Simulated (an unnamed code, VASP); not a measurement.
**Cross-check of HgPd (Potarite) between VASP and the unnamed code**

One calculation is typed for both programs; each brings its own data sets and cutoff. How far apart do they land?

Program: the unnamed code. Level of theory: plane waves, with VASP 6.6.1 beside it; relaxation of cell and atoms at LDA. Results are calculated unless marked as measured.

**1. The starting structure**

The structure is tetragonal, space group P4/mmm (No. 123). Conventional cell: a = 3.026 Å, b = 3.026 Å, c = 3.702 Å, α = 90.00°, β = 90.00°, γ = 90.00°. Nearest to Hg lie 8 Pd at 2.83 Å and 4 Hg at 3.03 Å. Nearest to Pd lie 8 Hg at 2.83 Å and 4 Pd at 3.03 Å. Farther neighbours are not listed.

**2. VASP: relaxation of cell and atoms, LDA**

The relaxed volume is the usual yardstick between codes: its relative difference is about their pressure difference at one cell divided by the bulk modulus.

Lines of VASP's logs that name or quote its potential files are left out.

Input file INCAR:

```
SYSTEM = HgPd
PREC = Accurate
ENCUT = 520
EDIFF = 1E-06
NELM = 100
ISMEAR = -1
SIGMA = 0.05
LREAL = .FALSE.
ALGO = Normal
GGA = CA
NBANDS = 17
LORBIT = 11
LWAVE = .FALSE.
LCHARG = .FALSE.
KPAR = 2
IBRION = 2
NSW = 60
ISIF = 3
EDIFFG = -0.01
```

Input file POSCAR:

```
HgPd
1.0
    3.0260000000      0.0000000000      0.0000000000
    0.0000000000      3.0260000000      0.0000000000
    0.0000000000      0.0000000000      3.7020000000
Hg Pd
1 1
Direct
    0.0000000000      0.0000000000      0.0000000000
    0.5000000000      0.5000000000      0.5000000000
```

Input file KPOINTS:

```
Automatic mesh
0
Gamma
6 6 5
0 0 0
```

Potentials, in the order of the species: Hg and Pd (PBE family, release 64).

Launch:

```bash
$ mpirun -np 2 vasp_std
```

Numbers of over 12 decimals in the logs are rounded to 6 here.

The program printed:

```text
[banner, memory and clock lines left out]
running    2 mpi-ranks, on    1 nodes
 distrk:  each k-point on    1 cores,    2 groups
 distr:  one band on    1 cores,    1 groups

 POSCAR found type information on POSCAR HgPd
 POSCAR found :  2 types and       2 ions
|                                                                             |
|               ----> ADVICE to this user running VASP <----                  |
|                                                                             |
|     You enforced a specific xc type in the INCAR file but a different       |
|     [... a line on the potential file left out ...]
|     I HOPE YOU KNOW WHAT YOU ARE DOING!                                     |
|                                                                             |

 LDA part: xc-table for (Slater(with rela. corr.)+CA(PZ))
 , standard interpolation
 POSCAR, INCAR and KPOINTS ok, starting setup
 FFT: planning ... GRIDC
 FFT: planning ... GRID_SOFT
 FFT: planning ... GRID
 WAVECAR not read
 entering main loop
       N       E                     dE             d eps       ncg     rms          rms(c)
DAV:   1     0.150967700954E+03    0.15097E+03   -0.12102E+04  1020   0.130E+03
DAV:   2    -0.565299699005E+01   -0.15662E+03   -0.14872E+03  1040   0.313E+02
DAV:   3    -0.850006744740E+01   -0.28471E+01   -0.28392E+01  1208   0.484E+01
DAV:   4    -0.851121347895E+01   -0.11146E-01   -0.11145E-01  1266   0.265E+00
DAV:   5    -0.851134217027E+01   -0.12869E-03   -0.12869E-03  1257   0.324E-01    0.997E+00
DAV:   6    -0.804503022759E+01    0.46631E+00   -0.83569E-01  1196   0.145E+01    0.691E+00
DAV:   7    -0.800159016718E+01    0.43440E-01   -0.21164E-01  1174   0.429E+00    0.273E+00
DAV:   8    -0.799399289459E+01    0.75973E-02   -0.37790E-02  1184   0.206E+00    0.121E+00
DAV:   9    -0.799160879408E+01    0.23841E-02   -0.90195E-03  1145   0.129E+00    0.141E-01
DAV:  10    -0.799159626646E+01    0.12528E-04   -0.24068E-04  1230   0.139E-01    0.539E-02
DAV:  11    -0.799158677414E+01    0.94923E-05   -0.32169E-05  1142   0.561E-02    0.498E-03
DAV:  12    -0.799158662921E+01    0.14493E-06   -0.20477E-06   852   0.216E-02
   1 F= -.79915866E+01 E0= -.79889473E+01  d E =-.799159E+01
[...]
2 F= -.79834547E+01 E0= -.79811445E+01  d E =0.813192E-02
[...]
3 F= -.79985832E+01 E0= -.79961050E+01  d E =-.699658E-02
[...]
4 F= -.79985787E+01 E0= -.79960989E+01  d E =-.699204E-02
[...]
5 F= -.79986006E+01 E0= -.79961390E+01  d E =-.219465E-04
[...]
6 F= -.79986528E+01 E0= -.79962428E+01  d E =-.741083E-04
 curvature:  -2.44 expect dE=-0.679E-04 dE for cont linesearch -0.270E-04
 ZBRENT: increasing intervall
 opt :   8.8056  next Energy=    -7.998696 (dE=-0.117E-03)
 bond charge predicted
       N       E                     dE             d eps       ncg     rms          rms(c)
DAV:   1    -0.800028847316E+01   -0.16357E-02   -0.11632E-01  1054   0.268E+00    0.223E-01
DAV:   2    -0.799914986892E+01    0.11386E-02   -0.57115E-04  1141   0.264E-01    0.119E-01
DAV:   3    -0.799865089328E+01    0.49898E-03   -0.62623E-04  1076   0.220E-01    0.293E-02
DAV:   4    -0.799865361224E+01   -0.27190E-05   -0.42496E-05  1121   0.636E-02    0.216E-02
DAV:   5    -0.799865351360E+01    0.98641E-07   -0.84532E-07   600   0.106E-02
   7 F= -.79986535E+01 E0= -.79963060E+01  d E =-.748434E-04
 curvature:  -3.90 expect dE=-0.506E-04 dE for cont linesearch -0.259E-04
 trial: gam= 0.00000 g(F)=  0.564E-61 g(S)=  0.130E-04 ort =-0.127E-04 (trialstep = 0.247E+01)
 search vector abs. value=  0.130E-04
 reached required accuracy - stopping structural energy minimisation
```

Parts of OUTCAR (step 2):

```text
ion  position               nearest neighbor table
   1  0.000  0.000  0.000-   2 2.83   2 2.83   2 2.83   2 2.83   2 2.83   2 2.83   2 2.83   2 2.83

  LATTYP: Found a simple tetragonal cell.
 ALAT       =     3.0260000000
 C/A-ratio  =     1.2233972241

 Subroutine GETGRP returns: Found 16 space group operations
 (whereof 16 operations were pure point group operations)

The static configuration has the point symmetry D_4h.

 Found     30 irreducible k-points:

   k-points           NKPTS =     30   k-points in BZ     NKDIM =     30   number of bands    NBANDS=     17

   dimension x,y,z NGX =    24 NGY =   24 NGZ =   28
   dimension x,y,z NGXF=    48 NGYF=   48 NGZF=   56

   ENCUT  =  520.0 eV  38.22 Ry    6.18 a.u.   5.63  5.63  6.88*2*pi/ulx,y,z

   NELECT =      22.0000    total number of electrons

 k-points in reciprocal lattice and weights: Automatic mesh
   0.00000000  0.00000000  0.00000000       0.006
   0.16666667  0.00000000  0.00000000       0.022
   0.33333333  0.00000000  0.00000000       0.022
   0.50000000  0.00000000  0.00000000       0.011
   0.16666667  0.16666667  0.00000000       0.022
   0.33333333  0.16666667  0.00000000       0.044
   0.50000000  0.16666667  0.00000000       0.022
   0.33333333  0.33333333  0.00000000       0.022
   0.50000000  0.33333333  0.00000000       0.022
[...]
0.50000000  0.33333333  0.40000000       0.044
   0.50000000  0.50000000  0.40000000       0.011

 average (electrostatic) potential at core
       1 -36.6641       2 -73.2766

 E-fermi :   7.0158

 k-point     1 :       0.0000    0.0000    0.0000
  band No.  band energies     occupation
    ...
      7       3.4535      2.00000
      8       4.1309      2.00000
      9       5.3607      2.00000
     10       5.3607      2.00000
     11       5.4750      2.00000
     12       9.6272      0.00000
     13      15.0124      0.00000
     14      15.0124      0.00000
     15      15.6705      0.00000
     16      22.0522      0.00000
    ...

 k-point     2 :       0.1667    0.0000    0.0000
  band No.  band energies     occupation
    ...
      7       3.5541      2.00000
      8       4.1545      2.00000
      9       4.6071      2.00000
     10       5.1408      2.00000
     11       5.2426      2.00000
     12      11.0967      0.00000
     13      11.9783      0.00000
     14      16.1052      0.00000
     15      16.2449      0.00000
     16      22.6433      0.00000
    ...

 k-point     3 :       0.3333    0.0000    0.0000
  band No.  band energies     occupation
    ...
      7       3.4231      2.00000
      8       3.6569      2.00000
      9       4.2800      2.00000
     10       4.5777      2.00000
     11       4.9938      2.00000
     12       8.3932      0.00000
     13      14.1199      0.00000
     14      16.4199      0.00000
     15      18.8588      0.00000
     16      20.5237      0.00000
    ...

  Total       -0.0160600     -0.0160600      0.0047262      0.0000000      0.0000000     -0.0000000
  in kB       -0.7745025     -0.7745025      0.2279258      0.0000000      0.0000000     -0.0000000
  external PRESSURE =      -0.4403597 kB  Pullay stress =       0.0000000 kB

  energy-cutoff  :      520.00
  volume of cell :       33.22
      direct lattice vectors                 reciprocal lattice vectors
     3.014551193 -0.000000000 -0.000000000     0.331724338 -0.000000000 -0.000000000
    -0.000000000  3.014551193 -0.000000000     0.000000000  0.331724338 -0.000000000
     0.000000000  0.000000000  3.655844837     0.000000000  0.000000000  0.273534585

 POSITION                                       TOTAL-FORCE (eV/Angst)
 -----------------------------------------------------------------------------------
      0.00000      0.00000     -0.00000         0.000000      0.000000      0.000000
      1.50728      1.50728      1.82792        -0.000000     -0.000000      0.000000
 -----------------------------------------------------------------------------------
    total drift:                                0.000000      0.000000     -0.000000

  FREE ENERGIE OF THE ION-ELECTRON SYSTEM (eV)
  ---------------------------------------------------
  free  energy   TOTEN  =        -7.9986535136 eV

  energy  without entropy=       -7.9939584921  energy(sigma->0) =       -7.99630600

 reached required accuracy - stopping structural energy minimisation

 total charge
# of ion       s       p       d       tot
------------------------------------------
    1        0.757   0.503   9.340  10.600
    2        0.387   0.412   8.638   9.438
--------------------------------------------------
tot          1.145   0.916  17.978  20.038

[... 3 further parts left out ...]
```

CONTCAR:

```
HgPd
   1.00000000000000
     3.0145511926974922   -0.0000000000000000   -0.0000000000000000
    -0.0000000000000000    3.0145511926974922   -0.0000000000000000
     0.0000000000000000    0.0000000000000000    3.6558448365849503
  Hg              Pd
     1     1
Direct
     0.0000000000000000    0.0000000000000000    0.0000000000000000
     0.5000000000000000    0.5000000000000000    0.5000000000000000
```

The run keeps the 16 symmetry operations of its start, so it cannot find a distortion of lower symmetry.

**3. The unnamed code: relaxation of cell and atoms, LDA**

The unnamed code runs on its default PAW (the set named soft_2) files.

The same cell, functional (in two slightly different forms), mesh and smearing now go to the unnamed code, which takes its cutoff from its data sets.

Input file input.yaml:

```yaml
crystal:
  lattice:
    - [3.026, 0.0, 0.0]
    - [0.0, 3.026, 0.0]
    - [0.0, 0.0, 3.702]
  atoms:
    - { symbol: Hg, position: [0.0, 0.0, 0.0] }
    - { symbol: Pd, position: [0.5, 0.5, 0.5] }
hamiltonian:
  xc: lda
  pseudopotentials: { kind: paw }
kpoints:
  mp_grid: { grid: [6, 6, 5] }
scf:
  occupations: { method: fermi_dirac, width: 0.05 }
relax:
  f_tol: 0.01
  max_steps: 60
  cell: { stress_tol: 0.05 }
output:
  forces: true
  stress: true
```

Launch:

```bash
$ dft run input.yaml --threads 4 --pin off --max-ram 9216MiB --backend cpu --events-out ev --progress --plain --runs-dir out
```

The program printed:

```text
Engine: dft, aarch64-unknown-linux-gnu
Pseudopotentials: kind: paw
Pseudopotential: Hg, paw, valence charge 20, recommended cutoff 420 eV (normal), Hg.paw
Pseudopotential: Pd, paw, valence charge 18, recommended cutoff 420 eV (normal), Pd.paw
Functional definition: SPW92
  exchange = slater_x
  correlation = pw_c
Crystal: 2 atoms, lattice volume = 33.898 Å³
Basis set: ecut = 420 eV, 629 PW (Γ)
Bands: 23, of which v1, the nominal top of the filled ones, is band 19 counted from 1 (18 counted from 0)
Symmetry: 16 space group operations
Space group: P4/mmm (ITA 123), of the structure as read, at distance tolerance 3.2e-5 Å
k-points: 30 of 180
Non-local potential: Hg, projectors of the file, l = 0: 3, l = 1: 2, l = 2: 2, l = 3: 1
Non-local potential: Pd, projectors of the file, l = 0: 2, l = 1: 2, l = 2: 2, l = 3: 1
PAW form: soft (Blöchl's): semilocal exchange-correlation on the pseudo side does not see the compensation charge
PAW frozen core: Hg, regenerated for the run's functional, and the local potential with it (the file was generated under x = pbe(κ = 0.804, μ = 0.219515), c = pbe(β = 0.066725))
PAW frozen core: Pd, regenerated for the run's functional, and the local potential with it (the file was generated under x = pbe(κ = 0.804, μ = 0.219515), c = pbe(β = 0.066725))
PAW one-centre angular grid: Hg, 590 points (default); XC on 64 Gauss nodes
PAW one-centre angular grid: Pd, 590 points (default); XC on 64 Gauss nodes
Initial density: superposition of atomic densities (neutral atoms: chi_scale 0, normalization atom), corrected by the library's trained network
Initial wavefunctions: pseudopotential atomic-orbital guess
Functional: x = slater, c = lda
SCF iter   1: F=—  HF=-20367.545969 eV  |F-HF|=—  |Δ(HF+E_count)|=         —  Δρ=1.50e-2  dr2=8.29e-2  ethr=1.77e-3  ⟨swp⟩=5.6  Hψ=2760  notcnv=0
preconditioner: auto → Kerker (q_TF=auto, 2.781 Å⁻¹)  [metal: Δε(μ)=0.046 eV  Ē_g=11.296 eV  σ=0.050 eV  W_gap=0.23  n_scr=14 (ndim 8)  ℏωp=29.9 eV  f_vac=0.000  D(μ)=0.68/eV (n_scr^D=2)]
SCF iter   2: F=—  HF=-20367.529750 eV  |F-HF|=—  |Δ(HF+E_count)|=   1.62e-2  Δρ=4.06e-3  dr2=2.90e-3  ethr=2.18e-4  ⟨swp⟩=2.1  Hψ=1162  notcnv=0  defer=1
preconditioner: auto → none  [insulator: Δε(μ)=0.133 eV  Ē_g=11.326 eV  σ=0.050 eV  W_gap=0.58  n_scr=14 (ndim 8)  ℏωp=29.9 eV  f_vac=0.000  D(μ)=0.58/eV (n_scr^D=2)  ε∞_Penn≈8.0]
SCF iter   3: F=—  HF=-20367.528745 eV  |F-HF|=—  |Δ(HF+E_count)|=   1.01e-3  Δρ=1.39e-3  dr2=2.38e-4  ethr=7.64e-6  ⟨swp⟩=2.6  Hψ=1189  notcnv=0  defer=1
SCF iter   4: F=—  HF=-20367.528696 eV  |F-HF|=—  |Δ(HF+E_count)|=   4.82e-5  Δρ=2.94e-4  dr2=1.17e-5  ethr=6.26e-7  ⟨swp⟩=2.6  Hψ=1225  notcnv=0  defer=1
SCF iter   5: F=—  HF=-20367.528713 eV  |F-HF|=—  |Δ(HF+E_count)|=   1.63e-5  Δρ=4.91e-5  dr2=4.75e-7  ethr=3.08e-8  ⟨swp⟩=2.5  Hψ=1170  notcnv=0  defer=1
SCF iter   6: F=-20367.528713 eV  HF=-20367.528713 eV  |F-HF|=8.75e-9  |Δ(HF+E_count)|=   6.73e-7  Δρ=1.00e-5  dr2=3.70e-8  ethr=2.63e-10  ⟨swp⟩=4.0  Hψ=2250  notcnv=0
SCF 1 converged in 6 iterations: F = -20367.528713 eV  dr2 = 3.70e-8
  greatest PAW one-centre occupation: 1.000 electrons in one spin orbital (limit 2), on the Hg atom at site 0 (counted from 0), in its partial waves of l = 0
relax step   1: F+E_penalty+E_count = -20367.52871335 eV  Δ(F+E_penalty+E_count) = +0.000e0 eV  max|allowed force component| = 5.029e-29 eV/Å  Δτ_max = 0.0000 Å  P = -4.966 GPa  Ω = 33.898 Å³  (6 SCF iters, dr2 threshold 1.00e-7 eV, accepted)
[...]
relax step   2: F+E_penalty+E_count = -20367.49542906 eV  Δ(F+E_penalty+E_count) = +3.328e-2 eV  max|allowed force component| = 2.485e-29 eV/Å  Δτ_max = 0.0000 Å  P = +10.301 GPa  Ω = 31.115 Å³  energy of the carried Pulay correction = +7.260e-4 eV  (6 SCF iters, dr2 threshold 2.00e-7 eV, rejected (line search))
[...]
relax step   3: F+E_penalty+E_count = -20367.54618147 eV  Δ(F+E_penalty+E_count) = -1.747e-2 eV  max|allowed force component| = 5.187e-29 eV/Å  Δτ_max = 0.0000 Å  P = -0.652 GPa  Ω = 32.941 Å³  energy of the carried Pulay correction = +2.430e-4 eV  (7 SCF iters, accepted)
[...]
relax step   4: F+E_penalty+E_count = -20367.54656730 eV  Δ(F+E_penalty+E_count) = -3.858e-4 eV  max|allowed force component| = 4.575e-29 eV/Å  Δτ_max = 0.0000 Å  P = -0.009 GPa  Ω = 32.815 Å³  energy of the carried Pulay correction = +2.762e-4 eV  (6 SCF iters, dr2 threshold 2.00e-7 eV, accepted)
[...]
relax step   5: F+E_penalty+E_count = -20367.54665039 eV  Δ(F+E_penalty+E_count) = -8.309e-5 eV  max|allowed force component| = 1.282e-29 eV/Å  Δτ_max = 0.0000 Å  P = +0.081 GPa  Ω = 32.797 Å³  energy of the carried Pulay correction = +2.812e-4 eV  (6 SCF iters, dr2 threshold 7.35e-8 eV, accepted)
[...]
relax step   6: F+E_penalty+E_count = -20367.54667009 eV  Δ(F+E_penalty+E_count) = -1.970e-5 eV  max|allowed force component| = 1.952e-29 eV/Å  Δτ_max = 0.0000 Å  P = +0.002 GPa  Ω = 32.813 Å³  energy of the carried Pulay correction = +2.778e-4 eV  (6 SCF iters, dr2 threshold 3.83e-8 eV, accepted)
[...]
relax step   7: F+E_penalty+E_count = -20367.54636477 eV  Δ(F+E_penalty+E_count) = +3.053e-4 eV  max|allowed force component| = 6.903e-30 eV/Å  Δτ_max = 0.0000 Å  P = +0.009 GPa  Ω = 32.813 Å³  stress off target by 4.69e-2 GPa  SCF on the basis re-selected at this cell (its energy is not comparable with the rows above)  (6 SCF iters)
basis re-selected at this cell: Δ(F+E_penalty+E_count) = +3.053e-4 eV, ΔP = +0.007 GPa vs the last step (what re-selecting the basis moved, of the pressure what is left beyond the Pulay correction that the steps carried, after the strain that the cell walked since its last selection, with what the two solves' SCF thresholds leave and, on support functions, any second-order correction that the steps lacked; it is no m [...]
SCF converged after 6 iterations
Free energy (F): -20367.546365 eV
Harris-Foulkes:  -20367.546365 eV  (|F-HF|=0.00e0)
Internal energy: -20367.541782 eV  (E = F + TS)
E sigma→0 (E₀):  -20367.544073 eV
Entropy (-TS):   -0.004583 eV (-2.291 meV/atom)
Fermi energy:    20.326958 eV
--- Per-component energies (eV) ---
  E_band       = -426.221858
  E_kinetic    = 1120.655503
  E_local      = -3823.399394  (includes V_loc(G=0)·N_el)
  E_nonlocal   = 303.389928
  E_hartree    = 1613.558445
  E_xc         = -388.301752
  E_vxc        = -475.538039  (∫ρ·V_xc dr)
  E_paw        = -13277.744767  (= ΣΔE_a)
  E_vpaw       = -778.447780  (= ΣTr[D̂ρ^β])
  E_aug_tail   = 0.001040  (compensation charges beyond the density's cutoff)
  E_ewald      = -5916.957613
  E_core_change = 1.256827  (= ΣΔE_core)
  E_smearing   = -0.004583  (= −TS)
  E_closure    = -0.000000  (closes the sum)
  Σ components = -20367.546365   (vs F -20367.546365, Δ=0.00e0)
--- Forces (eV/Å), atoms counted from 1 ---
  atom   1  Hg     0.00000000    -0.00000000     0.00000000
  atom   2  Pd     0.00000000     0.00000000     0.00000000
  max |Σ_I F_I| component: 1.30e-29 eV/Å
--- Stress (GPa, compression-positive) ---
       -0.009489       0.000000       0.000000
        0.000000      -0.009489       0.000000
        0.000000       0.000000       0.046858
  P = ⅓ Tr σ = 0.0093 GPa (0.093 kbar)
--- Relaxed structure (6 steps of the walk, 5 accepted, 1 SCFs on fresh bases) ---
  F+E_penalty+E_count = -20367.54636477 eV   max|allowed force component| = 6.903e-30 eV/Å   (the final SCF, on the basis selected at the relaxed cell)
  cell:  # Å, volume = 32.8132 Å³
    - [3.003174, 0, 0.0]
    - [0, 3.003174, 0.0]
    - [0.0, 0.0, 3.638204]
  atoms:
    - { symbol: Hg, position: [0, 0, 0.0] }
    - { symbol: Pd, position: [0.5, 0.5, 0.5] }
```

It took 2.9 s on 4 threads of Arm Neoverse V2, shared host; peak memory 0.31 GiB.

**4. Differences**

Known differences besides the PAW data sets themselves: the two LDA forms differ slightly; both relaxations stop at a tolerance, which leaves soft axes loose, and VASP keeps its plane-wave basis; the data sets hold 38 valence electrons in the unnamed code (default PAW (the set named soft_2) files) and 22 in VASP; the cutoff is 420 eV in the unnamed code and 520 eV in VASP; the unnamed code makes its cores anew for this functional, VASP keeps those of its PBE data sets; the unnamed code adds a Pulay correction to the stress that steers its cell, VASP none. Total energies have different zeros and are not compared.

Compared:

```csv
quantity,unnamed code,VASP,difference
volume (Å³),32.81,33.22,-1.23 %
"edge a after relaxation, in the typed setting (Å)",3.003,3.015,-0.38 %
"edge c after relaxation, in the typed setting (Å)",3.638,3.656,-0.48 %
```

The walks stopped with 0.01 GPa left in the unnamed code and -0.04 GPa in VASP; each walk ends within a tolerance, so the volume difference is uncertain by about these residues over the bulk modulus, most in soft cells.

A further unnamed-code single point at VASP's end cell gives -2.00 GPa where VASP has -0.04 GPa.

**5. Results**

```yaml
difference_in_volume_relaxation_of_cell_and_atoms_lda: -1.2 %
```

The difference in volume is -1.2 % (relaxation of cell and atoms, LDA), at about the 1.2 % picked in this series as the mark of a large difference, as far as the stopping tolerances let one tell. A pressure difference of -1.96 GPa at VASP's end cell goes with -1.2 % of volume. How closely two codes agree says nothing of how well the functional describes the real material.

[Lines on the potential files, build, host, timing and source positions are cut from VASP's logs without a mark.]

[Logs are printed without paths, hosts, clocks, repeated set-up lines and the standing remarks that a program may print on its own settings, such as how far it seeks lower states.]

[Hosts, paths, dates, database ids (printed as entryN), source tags and the programs' standing remarks are cut or masked in the printed files.]
